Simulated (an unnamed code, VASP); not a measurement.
# BeS in two plane-wave programs

Wanted: the spread between two codes on one cell, functional and k mesh. The cell is taken from a series of runs on this material, whose earlier steps may have relaxed, scaled, displaced or heated it; both programs get it as it stands.

Main program and level: unnamed code; plane waves, with VASP 6.6.1 beside it; PBE.

### 1. Starting point

It takes space group F-43m (No. 216, cubic). Conventional cell: a = 4.956 Å, b = 4.956 Å, c = 4.956 Å, α = 90.00°, β = 90.00°, γ = 90.00°. Be has 4 S at 2.15 Å nearest. Nearest to S lie 4 Be at 2.15 Å. Farther neighbours and most contacts between anions are not listed.

As a file:

```xyz
2
Lattice="0.0000 2.4780 2.4780 2.4780 0.0000 2.4780 2.4780 2.4780 0.0000" Properties=species:S:1:pos:R:3 pbc="T T T"
Be    0.0000    0.0000    0.0000
S     1.2390    1.2390    1.2390
```

### 2. VASP: zone-centre phonons, PBE

Second derivatives magnify differences that forces hide, and they need a tight electronic threshold.

Lines of VASP's logs that name or quote its potential files are left out.

INCAR reads:

```
SYSTEM = BeS
PREC = Accurate
ENCUT = 600
EDIFF = 1E-08
NELM = 120
ISMEAR = 0
SIGMA = 0.01
LREAL = .FALSE.
ALGO = Normal
GGA = PE
NBANDS = 10
LORBIT = 11
LWAVE = .FALSE.
LCHARG = .FALSE.
ISIF = 2
IBRION = 8
LEPSILON = .TRUE.
LASPH = .TRUE.
GGA_COMPAT = .FALSE.
EFERMI = MIDGAP
KPAR = 2
```

POSCAR reads:

```
BeS
1.0
    0.0000000000      2.4779807414      2.4779807414
    2.4779807414      0.0000000000      2.4779807414
    2.4779807414      2.4779807414      0.0000000000
Be S
1 1
Direct
    0.0000000000      0.0000000000      0.0000000000
    0.2500000000      0.2500000000      0.2500000000
```

KPOINTS reads:

```
Automatic mesh
0
Gamma
8 8 8
0 0 0
```

PAW data sets: Be and S (PBE family, release 64).

Run with:

```sh
> mpirun -np 2 vasp_std
```

Numbers of over 12 decimals in the logs are rounded to 6 here.

What it wrote:

```text
[banner, memory and clock lines left out]
running    2 mpi-ranks, on    1 nodes
 distrk:  each k-point on    1 cores,    2 groups
 distr:  one band on    1 cores,    1 groups

 POSCAR found type information on POSCAR BeS
 POSCAR found :  2 types and       2 ions
 LDA part: xc-table for (Slater+PW92), standard interpolation
 POSCAR, INCAR and KPOINTS ok, starting setup
 FFT: planning ... GRIDC
 FFT: planning ... GRID_SOFT
 FFT: planning ... GRID
 WAVECAR not read
 entering main loop
       N       E                     dE             d eps       ncg     rms          rms(c)
DAV:   1     0.213826672483E+02    0.21383E+02   -0.40897E+03   580   0.764E+02
DAV:   2    -0.880692260125E+01   -0.30190E+02   -0.29426E+02   782   0.123E+02
DAV:   3    -0.101303691772E+02   -0.13234E+01   -0.13215E+01   726   0.272E+01
DAV:   4    -0.101395110354E+02   -0.91419E-02   -0.91394E-02   784   0.252E+00
DAV:   5    -0.101395782186E+02   -0.67183E-04   -0.67181E-04   734   0.205E-01    0.517E+00
DAV:   6    -0.100230124196E+02    0.11657E+00   -0.13813E-01   652   0.179E+00    0.356E+00
DAV:   7    -0.999301910440E+01    0.29993E-01   -0.98407E-02   690   0.174E+00    0.107E+00
DAV:   8    -0.999442936475E+01   -0.14103E-02   -0.69921E-03   768   0.439E-01    0.115E-01
DAV:   9    -0.999452739341E+01   -0.98029E-04   -0.49838E-04   744   0.151E-01    0.282E-02
DAV:  10    -0.999459536608E+01   -0.67973E-04   -0.99898E-05   682   0.633E-02    0.131E-02
DAV:  11    -0.999460024282E+01   -0.48767E-05   -0.17582E-05   718   0.231E-02    0.104E-02
DAV:  12    -0.999460063709E+01   -0.39427E-06   -0.57531E-07   694   0.512E-03    0.137E-03
DAV:  13    -0.999460076757E+01   -0.13048E-06   -0.97355E-08   700   0.200E-03    0.245E-03
DAV:  14    -0.999460070000E+01    0.67569E-07   -0.22926E-08   670   0.693E-04    0.294E-04
DAV:  15    -0.999460070895E+01   -0.89443E-08   -0.76130E-10   356   0.202E-04
   1 F= -.99946007E+01 E0= -.99946007E+01  d E =0.000000E+00
 Linear response reoptimize wavefunctions to high precision
DAV:   1    -0.999460071172E+01   -0.27759E-08   -0.10364E-10   414   0.732E-05
DAV:   2    -0.999460071173E+01   -0.83560E-11   -0.97006E-12   354   0.235E-05
 Linear response G [H, r] |phi>, progress :
  Direction:   1
       N       E                     dE             d eps       ncg     rms
RMM:   1    -0.378352806869E+02   -0.37835E+02   -0.31166E+01  1419   0.461E+01
RMM:   2    -0.314922212093E+02    0.63431E+01   -0.23049E+00   973   0.109E+01
RMM:   3    -0.315113486244E+02   -0.19127E-01   -0.55132E-03  1004   0.163E+00
RMM:   4    -0.315126904999E+02   -0.13419E-02    0.27012E-02  1023   0.253E-01
RMM:   5    -0.315152938403E+02   -0.26033E-02    0.20946E-03  1031   0.403E-02
RMM:   6    -0.315154438805E+02   -0.15004E-03    0.63041E-04  1047   0.736E-03
RMM:   7    -0.315155007912E+02   -0.56911E-04    0.62783E-05  1049   0.141E-03
RMM:   8    -0.315155060729E+02   -0.52818E-05    0.10624E-05  1011   0.390E-04
RMM:   9    -0.315155073396E+02   -0.12667E-05    0.54983E-07   864   0.201E-04
RMM:  10    -0.315155073403E+02   -0.71923E-09    0.63892E-08   834   0.175E-04
 Linear response G [H, r] |phi>, progress :
  Direction:   2
       N       E                     dE             d eps       ncg     rms
RMM:   1    -0.355959752089E+02   -0.35596E+02   -0.23017E+01  1413   0.452E+01
RMM:   2    -0.325527270822E+02    0.30432E+01   -0.18182E+00   969   0.100E+01
RMM:   3    -0.325722483017E+02   -0.19521E-01    0.78388E-04  1005   0.153E+00
RMM:   4    -0.325736207737E+02   -0.13725E-02    0.27099E-02  1015   0.242E-01
RMM:   5    -0.325762207306E+02   -0.26000E-02    0.20979E-03  1028   0.398E-02
RMM:   6    -0.325763704406E+02   -0.14971E-03    0.63583E-04  1048   0.733E-03
RMM:   7    -0.325764272152E+02   -0.56775E-04    0.69554E-05  1050   0.142E-03
RMM:   8    -0.325764323187E+02   -0.51035E-05    0.18954E-05  1014   0.398E-04
RMM:   9    -0.325764342416E+02   -0.19228E-05   -0.63468E-07   873   0.213E-04
RMM:  10    -0.325764342414E+02    0.11694E-09   -0.10637E-06   851   0.187E-04
RMM:  11    -0.325764342426E+02   -0.11401E-08   -0.51394E-06   757   0.185E-04
RMM:  12    -0.325764342282E+02    0.14361E-07   -0.88970E-06   646   0.186E-04
RMM:  13    -0.325764342241E+02    0.41010E-08   -0.44690E-06   562   0.185E-04
 Linear response G [H, r] |phi>, progress :
  Direction:   3
       N       E                     dE             d eps       ncg     rms
RMM:   1    -0.253177355462E+02   -0.25318E+02    0.76498E+01  1374   0.447E+01
RMM:   2    -0.225777719954E+02    0.27400E+01   -0.22472E+00   953   0.100E+01
RMM:   3    -0.225880597921E+02   -0.10288E-01   -0.50822E-02   964   0.163E+00
RMM:   4    -0.225882554600E+02   -0.19567E-03   -0.96795E-04   999   0.253E-01
RMM:   5    -0.225882732674E+02   -0.17807E-04   -0.32750E-05  1017   0.397E-02
RMM:   6    -0.225882739989E+02   -0.73147E-06   -0.13665E-06  1040   0.709E-03
RMM:   7    -0.225882740080E+02   -0.90926E-08   -0.14257E-07  1048   0.147E-03
[...]
RMM:  11    -0.225882740126E+02   -0.16726E-10   -0.57810E-06   709   0.328E-04
RMM:  12    -0.225882740134E+02   -0.83994E-09   -0.74590E-06   616   0.325E-04
 Linear response to external field (no local field effect), progress :
  Direction:   1
       N       E                     dE             d eps       ncg     rms          rms(c)
[...]
RMM:   8    -0.392699643560E+00   -0.55099E-04   -0.39949E-07  3398   0.345E-03    0.621E-04
RMM:   9    -0.392721632323E+00   -0.21989E-04   -0.17862E-07  3304   0.134E-03    0.764E-04
RMM:  10    -0.392719321856E+00    0.23105E-05   -0.38877E-08  3475   0.316E-04    0.688E-05
RMM:  11    -0.392718078513E+00    0.12433E-05   -0.28019E-09  3268   0.100E-04    0.118E-05
RMM:  12    -0.392718121726E+00   -0.43212E-07    0.32962E-09  1884   0.354E-05    0.137E-05
RMM:  13    -0.392718065816E+00    0.55909E-07    0.52305E-09  1330   0.368E-05    0.308E-06
 change of polarisation eV/A/(eV/A) component  1 :     0.708     0.161     0.096
 dielectric tensor                  component  1 :     5.209     0.960     0.574
 Linear response to external field, progress :
  Direction:   2
       N       E                     dE             d eps       ncg     rms          rms(c)
RMM:   1    -0.385986014859E+00   -0.38599E+00   -0.13972E+00  4376   0.278E+00
RMM:   2    -0.392442661665E+00   -0.64566E-02   -0.52492E-03  3145   0.506E-01    0.140E+00
RMM:   3    -0.365059586924E+00    0.27383E-01   -0.25952E-02  3088   0.798E-01    0.755E-01
RMM:   4    -0.378803320249E+00   -0.13744E-01   -0.14256E-02  3204   0.626E-01    0.233E-01
RMM:   5    -0.392072573301E+00   -0.13269E-01   -0.50722E-04  3150   0.173E-01    0.586E-02
RMM:   6    -0.391954532393E+00    0.11804E-03   -0.60985E-06  3360   0.183E-02    0.383E-02
RMM:   7    -0.392644857222E+00   -0.69032E-03   -0.13289E-05  3179   0.223E-02    0.164E-03
RMM:   8    -0.392699778023E+00   -0.54921E-04   -0.39418E-07  3399   0.343E-03    0.610E-04
RMM:   9    -0.392721478456E+00   -0.21700E-04   -0.17734E-07  3305   0.133E-03    0.752E-04
RMM:  10    -0.392719107017E+00    0.23714E-05   -0.45657E-08  3468   0.312E-04    0.667E-05
RMM:  11    -0.392717899444E+00    0.12076E-05   -0.14343E-08  3245   0.978E-05    0.116E-05
RMM:  12    -0.392717937150E+00   -0.37706E-07   -0.23188E-09  1871   0.354E-05    0.139E-05
RMM:  13    -0.392717884063E+00    0.53086E-07    0.23855E-09  1355   0.368E-05    0.298E-06
 change of polarisation eV/A/(eV/A) component  2 :     0.151     0.708     0.078
 dielectric tensor                  component  2 :     0.900     5.209     0.466
 Linear response to external field, progress :
  Direction:   3
       N       E                     dE             d eps       ncg     rms          rms(c)
RMM:   1    -0.385967618080E+00   -0.38597E+00   -0.13970E+00  4373   0.278E+00
RMM:   2    -0.392442605001E+00   -0.64750E-02   -0.52486E-03  3144   0.506E-01    0.140E+00
RMM:   3    -0.365058524547E+00    0.27384E-01   -0.25931E-02  3085   0.798E-01    0.755E-01
RMM:   4    -0.378802113655E+00   -0.13744E-01   -0.14239E-02  3202   0.626E-01    0.233E-01
RMM:   5    -0.392074777729E+00   -0.13273E-01   -0.50776E-04  3150   0.173E-01    0.587E-02
RMM:   6    -0.391956312784E+00    0.11846E-03   -0.60237E-06  3360   0.182E-02    0.386E-02
RMM:   7    -0.392644316235E+00   -0.68800E-03   -0.13491E-05  3181   0.225E-02    0.165E-03
RMM:   8    -0.392699449854E+00   -0.55134E-04   -0.40380E-07  3400   0.345E-03    0.621E-04
RMM:   9    -0.392721454944E+00   -0.22005E-04   -0.18163E-07  3299   0.134E-03    0.764E-04
RMM:  10    -0.392719146756E+00    0.23082E-05   -0.39644E-08  3463   0.316E-04    0.689E-05
RMM:  11    -0.392717907091E+00    0.12397E-05   -0.26912E-09  3271   0.100E-04    0.117E-05
RMM:  12    -0.392717947414E+00   -0.40323E-07    0.25685E-09  1884   0.354E-05    0.137E-05
RMM:  13    -0.392717889156E+00    0.58258E-07   -0.12395E-09  1332   0.369E-05    0.312E-06
 change of polarisation eV/A/(eV/A) component  3 :     0.118     0.140     0.708
 dielectric tensor                  component  3 :     0.702     0.832     5.209
 Linear response DOF=           2
 Linear response progress:
  Degree of freedom:   1/  2
       N       E                     dE             d eps       ncg     rms          rms(c)
RMM:   1    -0.895224630032E-02   -0.89522E-02   -0.79462E-03  4561   0.627E-01
RMM:   2    -0.778063462505E-02    0.11716E-02   -0.62136E-04  3093   0.156E-01    0.777E-02
RMM:   3    -0.772884213929E-02    0.51792E-04   -0.58624E-05  3160   0.415E-02    0.441E-02
RMM:   4    -0.777844779127E-02   -0.49606E-04   -0.82073E-05  3044   0.448E-02    0.658E-03
RMM:   5    -0.777549878232E-02    0.29490E-05   -0.32164E-05  3232   0.102E-02    0.141E-03
RMM:   6    -0.777090585574E-02    0.45929E-05    0.13213E-06  3252   0.244E-03    0.618E-04
RMM:   7    -0.776810112140E-02    0.28047E-05    0.70402E-08  3213   0.103E-03    0.119E-04
RMM:   8    -0.776808806151E-02    0.13060E-07   -0.40171E-07  3328   0.167E-04    0.227E-05
RMM:   9    -0.776802086242E-02    0.67199E-07    0.13507E-07  3362   0.355E-05    0.866E-06
RMM:  10    -0.776803049751E-02   -0.96351E-08    0.39866E-08  3415   0.150E-05    0.262E-06
 first order change of Fermi-energy  -0.10512E+01
 force on displaced ion       1 direction 1 :  -6.945  -0.000  -0.000
 Born effective charge ion    1 direction 1 :   1.682   0.000   0.000
 Linear response progress:
  Degree of freedom:   2/  2
       N       E                     dE             d eps       ncg     rms          rms(c)
RMM:   1    -0.102179138698E+00   -0.10218E+00    0.29344E-02  4159   0.217E+00
RMM:   2    -0.101773669818E+00    0.40547E-03   -0.81060E-04  3040   0.273E-01    0.131E-01
RMM:   3    -0.102345824887E+00   -0.57216E-03   -0.38494E-05  3134   0.577E-02    0.710E-02
RMM:   4    -0.103108751935E+00   -0.76293E-03   -0.55895E-05  3065   0.454E-02    0.157E-02
RMM:   5    -0.103126583604E+00   -0.17832E-04   -0.64194E-06  3240   0.150E-02    0.831E-03
RMM:   6    -0.103125025826E+00    0.15578E-05   -0.83162E-08  3322   0.187E-03    0.704E-03
RMM:   7    -0.103129726486E+00   -0.47007E-05   -0.34776E-07  3095   0.180E-03    0.870E-04
RMM:   8    -0.103126484880E+00    0.32416E-05   -0.41706E-08  3346   0.424E-04    0.173E-04
RMM:   9    -0.103125680412E+00    0.80447E-06    0.15375E-07  3314   0.181E-04    0.858E-06
RMM:  10    -0.103125651306E+00    0.29106E-07    0.92471E-08  3482   0.432E-05    0.247E-05
RMM:  11    -0.103125703395E+00   -0.52089E-07    0.59908E-08  3459   0.268E-05    0.536E-06
RMM:  12    -0.103125704196E+00   -0.80054E-09    0.47819E-08  3362   0.213E-05    0.274E-06
 first order change of Fermi-energy   0.10515E+01
 force on displaced ion       2 direction 1 :  -6.948   0.000   0.000
 Born effective charge ion    2 direction 1 :  -1.689   0.000   0.000
 Born effective charges drift removed
 Linear response finished
```

Parts of OUTCAR (step 2):

```text
ion  position               nearest neighbor table
   1  0.000  0.000  0.000-   2 2.15   2 2.15   2 2.15   2 2.15
   2  0.250  0.250  0.250-   1 2.15   1 2.15   1 2.15   1 2.15

  LATTYP: Found a face centered cubic cell.
 ALAT       =     4.9559614828

 Subroutine GETGRP returns: Found 24 space group operations
 (whereof 24 operations were pure point group operations)

The static configuration has the point symmetry T_d .

 Found     29 irreducible k-points:

   k-points           NKPTS =     29   k-points in BZ     NKDIM =     29   number of bands    NBANDS=     10

   dimension x,y,z NGX =    28 NGY =   28 NGZ =   28
   dimension x,y,z NGXF=    56 NGYF=   56 NGZF=   56

   ENCUT  =  600.0 eV  44.10 Ry    6.64 a.u.   7.00  7.00  7.00*2*pi/ulx,y,z

   NELECT =       8.0000    total number of electrons

 k-points in reciprocal lattice and weights: Automatic mesh
   0.00000000  0.00000000  0.00000000       0.002
   0.12500000  0.00000000  0.00000000       0.016
   0.25000000  0.00000000  0.00000000       0.016
   0.37500000  0.00000000  0.00000000       0.016
   0.50000000  0.00000000  0.00000000       0.008
   0.12500000  0.12500000  0.00000000       0.012
   0.25000000  0.12500000  0.00000000       0.047
   0.37500000  0.12500000  0.00000000       0.047
   0.50000000  0.12500000  0.00000000       0.047
[...]
-0.37500000  0.50000000  0.12500000       0.023
  -0.25000000  0.50000000  0.25000000       0.012

 average (electrostatic) potential at core
       1 -35.1805       2 -86.7390

  Total       -0.7761513     -0.7761513     -0.7761513      0.0000000      0.0000000     -0.0000000
  in kB      -40.8632756    -40.8632756    -40.8632756      0.0000000      0.0000000     -0.0000000
  external PRESSURE =     -40.8632756 kB  Pullay stress =       0.0000000 kB

  energy-cutoff  :      600.00
  volume of cell :       30.43
      direct lattice vectors                 reciprocal lattice vectors
     0.000000000  2.477980741  2.477980741    -0.201777194  0.201777194  0.201777194
     2.477980741  0.000000000  2.477980741     0.201777194 -0.201777194  0.201777194
     2.477980741  2.477980741  0.000000000     0.201777194  0.201777194 -0.201777194

 POSITION                                       TOTAL-FORCE (eV/Angst)
 -----------------------------------------------------------------------------------
      0.00000      0.00000      0.00000         0.000000      0.000000      0.000000
      1.23899      1.23899      1.23899        -0.000000      0.000000     -0.000000
 -----------------------------------------------------------------------------------
    total drift:                               -0.000000     -0.000000     -0.000000

 MACROSCOPIC STATIC DIELECTRIC TENSOR (including local field effects in DFT)
 ------------------------------------------------------
           5.209462     0.000000    -0.000000
           0.000000     5.209462     0.000000
           0.000000    -0.000000     5.209462
 ------------------------------------------------------

 PIEZOELECTRIC TENSOR (including local field effects)  for field in x, y, z        (C/m^2)
          XX          YY          ZZ          XY          YZ          ZX
  --------------------------------------------------------------------------------
  x     0.00000    -0.00000    -0.00000    -0.00000    -0.65205    -0.00000
  y     0.00000     0.00000    -0.00000     0.00000     0.00000    -0.65205
  z    -0.00000     0.00000     0.00000    -0.65205     0.00000     0.00000

 BORN EFFECTIVE CHARGES (including local field effects) (in |e|, cummulative output)
 ---------------------------------------------------------------------------------
 ion    1
    1     1.68534     0.00000     0.00000
    2     0.00000     1.68534     0.00000
    3    -0.00000    -0.00000     1.68534
 ion    2
    1    -1.68534     0.00000    -0.00000
    2    -0.00000    -1.68534    -0.00000
    3     0.00000     0.00000    -1.68534

 Eigenvectors and eigenvalues of the dynamical matrix
 ----------------------------------------------------

   1 f  =   15.533286 THz    97.598513 2PiTHz  518.134644 cm-1    64.240480 meV
             X         Y         Z           dx          dy          dz
      0.000000  0.000000  0.000000     0.000000   -0.000000   -0.883470
      1.238990  1.238990  1.238990     0.000000   -0.000000    0.468488

   2 f  =   15.533286 THz    97.598513 2PiTHz  518.134644 cm-1    64.240480 meV
             X         Y         Z           dx          dy          dz
      0.000000  0.000000  0.000000     0.000000    0.883470    0.000000
      1.238990  1.238990  1.238990     0.000000   -0.468488    0.000000

   3 f  =   15.533286 THz    97.598513 2PiTHz  518.134644 cm-1    64.240480 meV
             X         Y         Z           dx          dy          dz
      0.000000  0.000000  0.000000    -0.883470    0.000000    0.000000
      1.238990  1.238990  1.238990     0.468488    0.000000    0.000000

   4 f/i=    0.001404 THz     0.008824 2PiTHz    0.046847 cm-1     0.005808 meV
             X         Y         Z           dx          dy          dz
      0.000000  0.000000  0.000000    -0.468488    0.000000    0.000000
      1.238990  1.238990  1.238990    -0.883470    0.000000    0.000000

   5 f/i=    0.001404 THz     0.008824 2PiTHz    0.046847 cm-1     0.005808 meV
             X         Y         Z           dx          dy          dz
      0.000000  0.000000  0.000000     0.000000   -0.331271   -0.331271
      1.238990  1.238990  1.238990     0.000000   -0.624707   -0.624707

   6 f/i=    0.001404 THz     0.008824 2PiTHz    0.046847 cm-1     0.005808 meV
             X         Y         Z           dx          dy          dz
      0.000000  0.000000  0.000000     0.000000   -0.331271    0.331271
      1.238990  1.238990  1.238990     0.000000   -0.624707    0.624707

 MACROSCOPIC STATIC DIELECTRIC TENSOR IONIC CONTRIBUTION
 ------------------------------------------------------
           2.431347    -0.000000     0.000000
          -0.000000     2.431347     0.000000
           0.000000     0.000000     2.431347
 ------------------------------------------------------

 ELASTIC MODULI CONTR FROM IONIC RELAXATION (kBar)
 Direction    XX          YY          ZZ          XY          YZ          ZX
 --------------------------------------------------------------------------------
 XX          -0.0000     -0.0000     -0.0000      0.0000      0.0000     -0.0000
 YY          -0.0000     -0.0000     -0.0000      0.0000      0.0000      0.0000
 ZZ          -0.0000     -0.0000     -0.0000      0.0000      0.0000     -0.0000
 XY           0.0000      0.0000      0.0000    -46.6458     -0.0000     -0.0000
 YZ           0.0000      0.0000      0.0000     -0.0000    -46.6458      0.0000
 ZX          -0.0000      0.0000     -0.0000     -0.0000      0.0000    -46.6458
 --------------------------------------------------------------------------------

 PIEZOELECTRIC TENSOR IONIC CONTR  for field in x, y, z        (C/m^2)
          XX          YY          ZZ          XY          YZ          ZX
  --------------------------------------------------------------------------------
  x    -0.00000    -0.00000    -0.00000     0.00000     0.31689    -0.00000
  y     0.00000    -0.00000     0.00000     0.00000    -0.00000     0.31689
  z    -0.00000    -0.00000    -0.00000     0.31689     0.00000     0.00000
```

(Part 1 of 2 ends here.)

[Lines on the potential files, build, host, timing and source positions are cut from VASP's logs without a mark.]

[Logs are printed without paths, hosts, clocks, repeated set-up lines and the standing remarks that a program may print on its own settings, such as how far it seeks lower states.]

[Hosts, paths, dates, database ids (printed as entryN), source tags and the programs' standing remarks are cut or masked in the printed files.]

[VASP runs that did not converge can be left out without a line of their own.]
